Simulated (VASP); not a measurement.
# Which native defect does TiAs form most easily?, part 3 of 3

Aim: formation energies of the vacancies and antisites of TiAs, in the two limits of its composition. The start is a cell from a database of measured crystal structures.

VASP 6.6.1, plane waves and PAW; the level of theory is named at each step.

So far, formation energy of the neutral defect (eV): step 8 (this defect's formation energies, 31 atoms, defect vacancy, element Ti) 2.43; step 10 (this defect's formation energies, 31 atoms, defect vacancy, element As) 3.63; step 12 (energies of this defect, 32 atoms, defect substitution, element As) 4.50.

The database entry behind the starting cell differs from later determinations by our own check (an axis about 2.0 % long against later determinations), so it need not match the best structure at ambient conditions.

**13. Relaxing the defect, 32 atoms, defect As on the Ti site**

This step: PBEsol; plane waves and PAW (As, Ti) (VASP 6.6.1).

System of this step: Ti15As17. The cell holds 32 atoms: 17 As and 15 Ti. Cell: a = 7.197 Å, b = 7.197 Å, c = 11.961 Å, α = 90.0°, β = 90.0°, γ = 120.0°. It derives from TiAs. Nearest the centre at fractional (0.333, 0.167, 0.883): As17 at 0.00 Å, As15 at 2.51 Å, As16 at 2.51 Å, As13 at 2.51 Å, As5 at 2.61 Å, As6 at 2.61 Å, As7 at 2.61 Å, Ti25 at 3.17 Å.

The input, INCAR:

```
SYSTEM = Ti15As17
PREC = Normal
ENCUT = 300
EDIFF = 1E-05
NELM = 120
ISMEAR = 1
SIGMA = 0.2
LREAL = Auto
ALGO = Fast
GGA = PS
NBANDS = 96
LASPH = .TRUE.
LORBIT = 11
LWAVE = .FALSE.
LCHARG = .TRUE.
KPAR = 4
NCORE = 2
IBRION = 2
NSW = 50
ISIF = 2
EDIFFG = -0.03
POTIM = 0.4
MAXMIX = 40
ISYM = 2
```

The input, POSCAR:

```
Ti15As17
1.0
    7.1968045060      0.0000000000      0.0000000000
   -3.5984022530      6.2326155282      0.0000000000
    0.0000000000      0.0000000000     11.9612722151
As Ti
17 15
Direct
    0.3333333300      0.1666666700      0.2500000000
    0.3333333300      0.6666666700      0.2500000000
    0.8333333300      0.1666666700      0.2500000000
    0.8333333300      0.6666666700      0.2500000000
    0.1666666700      0.3333333300      0.7500000000
    0.1666666700      0.8333333300      0.7500000000
    0.6666666700      0.3333333300      0.7500000000
    0.6666666700      0.8333333300      0.7500000000
    0.0000000000      0.0000000000      0.5000000000
    0.0000000000      0.5000000000      0.5000000000
    0.5000000000      0.0000000000      0.5000000000
    0.5000000000      0.5000000000      0.5000000000
    0.0000000000      0.0000000000      0.0000000000
    0.0000000000      0.5000000000      0.0000000000
    0.5000000000      0.0000000000      0.0000000000
    0.5000000000      0.5000000000      0.0000000000
    0.3333333300      0.1666666700      0.8826302600
    0.3333333300      0.6666666700      0.8826302600
    0.8333333300      0.1666666700      0.8826302600
    0.8333333300      0.6666666700      0.8826302600
    0.1666666700      0.3333333300      0.3826302600
    0.1666666700      0.8333333300      0.3826302600
    0.6666666700      0.3333333300      0.3826302600
    0.6666666700      0.8333333300      0.3826302600
    0.3333333300      0.1666666700      0.6173697400
    0.3333333300      0.6666666700      0.6173697400
    0.8333333300      0.1666666700      0.6173697400
    0.8333333300      0.6666666700      0.6173697400
    0.1666666700      0.3333333300      0.1173697400
    0.1666666700      0.8333333300      0.1173697400
    0.6666666700      0.3333333300      0.1173697400
    0.6666666700      0.8333333300      0.1173697400
```

The input, KPOINTS:

```
Automatic mesh
0
Gamma
4 4 2
0 0 0
```

PAW data sets: As and Ti (PBE family, release 64).

Started as:

```sh
> mpirun -np 8 vasp_std
```

It took 5.1 min on 8 MPI ranks of Intel Xeon Platinum 8259CL at 2.50GHz (Skylake/Cascade Lake), shared host; peak memory 1.9 GiB.

The steps of the relaxation:

| step | energy less that of the first step (eV) | largest force (eV/Å) |
| --- | --- | --- |
| 1 | 0.0000 | 1.7614 |
| 2 | -0.1743 | 1.6282 |
| 3 | -0.4255 | 0.9762 |
| 4 | -0.5658 | 0.8795 |
| 5 | -0.7196 | 0.6478 |
| 6 | -0.7217 | 0.6117 |
| 7 | -0.7823 | 0.2861 |
| 8 | -0.7952 | 0.3068 |
| 9 | -0.8111 | 0.1476 |
| 10 | -0.8170 | 0.1027 |
| 11 | -0.8210 | 0.0579 |
| 12 | -0.8213 | 0.0761 |
| 13 | -0.8227 | 0.0329 |
| 14 | -0.8229 | 0.0259 |

The atoms that moved most (Å):

```
atom      dx      dy      dz  length
As17   0.000   0.000  -0.534   0.534
 As5  -0.128   0.074  -0.015   0.149
 As7   0.128   0.074  -0.015   0.149
 As6   0.000  -0.148  -0.015   0.149
As13   0.090   0.052   0.021   0.106
As16   0.000  -0.104   0.021   0.106
As15  -0.090   0.052   0.021   0.106
Ti20  -0.045   0.026   0.078   0.094
```

Final coordinates:

```xyz
32
Lattice="7.1968 0.0000 0.0000 -3.5984 6.2326 0.0000 0.0000 0.0000 11.9613" Properties=species:S:1:pos:R:3 pbc="T T T"
As    1.7992    1.0388    3.0219
As    0.0203    4.1668    3.0146
As    5.3976    1.0153    3.0146
As    3.5781    4.1668    3.0146
As   -0.1283    2.1516    8.9560
As   -1.7992    5.0457    8.9560
As    3.7267    2.1516    8.9560
As    1.7992    5.1938    9.0087
As    0.0096    0.0055    5.9623
As   -1.7992    3.1163    5.9988
As    3.5888    0.0055    5.9623
As    1.7992    3.1053    5.9623
As    0.0898    0.0518    0.0207
As   -1.7992    3.1163    0.0208
As    3.5086    0.0518    0.0207
As    1.7992    3.0126    0.0207
As    1.7992    1.0388   10.0234
Ti    0.0453    4.1812   10.6349
Ti    5.3976    0.9865   10.6349
Ti    3.5531    4.1812   10.6349
Ti   -0.0113    2.0841    4.5898
Ti   -1.7992    5.1808    4.5898
Ti    3.6097    2.0841    4.5898
Ti    1.7992    5.1938    4.6016
Ti    1.7992    1.0388    7.3470
Ti    0.0415    4.1791    7.3644
Ti    5.3976    0.9908    7.3644
Ti    3.5569    4.1791    7.3644
Ti   -0.0282    2.0938    1.4632
Ti   -1.7992    5.1612    1.4632
Ti    3.6266    2.0938    1.4632
Ti    1.7992    5.1938    1.4181
```

The run ended after 14 ionic steps, 0.823 eV below its first step, once the forces on the free atoms met EDIFFG = -0.03.

As left its start by 0.53 Å, and its nearest neighbours now lie at 2.47, 2.47 and 2.47 Å.

**14. This defect's formation energies, 32 atoms, defect substitution, element Ti**

This step: point defect, PBEsol; plane waves and PAW (VASP 6.6.1).

This step runs nothing: it gathers the runs above.

The formation energy is the energy of the relaxed defect cell less that of the perfect cell, with each removed atom booked to its reference and each added atom taken from it.

References, in eV an atom: As -5.112 (crystal R-3m) and Ti -8.282 (crystal P6_3/mmc). They were run at the supercell's cutoff and functional, without U, and count each element from its own phase.

**15. All defects in both limits**

This step: native point defects, PBEsol; plane waves and PAW (VASP 6.6.1).

No new run; the numbers come from the runs before.

Neutral cells; the limits come from the host's formation enthalpy alone. Formation energies:

```
           defect  charge  formation energy, Ti-rich (eV)  formation energy, As-rich (eV)  moment (μB)
       Ti vacancy       0                           2.431                           0.492      no spin
       As vacancy       0                           1.693                           3.632      no spin
Ti on the As site       0                           2.562                           6.439    -0.006275
As on the Ti site       0                           5.049                           1.171      no spin
```

**16. Results**

```
host formation enthalpy : -0.969 eV/atom
```

In words: In the Ti-rich limit the cheapest defect is the As vacancy, at 1.69 eV. In the As-rich limit the cheapest defect is the Ti vacancy, at 0.49 eV. The supercell of 32 atoms is small. Potential shifts are not applied, only the charges listed were run, and a negative energy can also mean that the host's structure gives way. Each defect was run on one site, no other kinds were tried, and all belong to one structure, the phase of space group P6_3/mmc. The limits are set by the pure elements; where other compounds of the two lie between, the true range is narrower and the order of defects can differ.

[Lines on the potential files, build, host, timing and source positions are cut from VASP's logs without a mark.]

[Logs are printed without paths, hosts, clocks, repeated set-up lines and the standing remarks that a program may print on its own settings, such as how far it seeks lower states.]

[Hosts, paths, dates, database ids (printed as entryN), source tags and the programs' standing remarks are cut or masked in the printed files.]

[Runs that stopped without an error message from VASP are left out.]

[In band tables of VASP the shares of atoms and orbitals are scaled to a sum of 1 inside the atoms' spheres.]
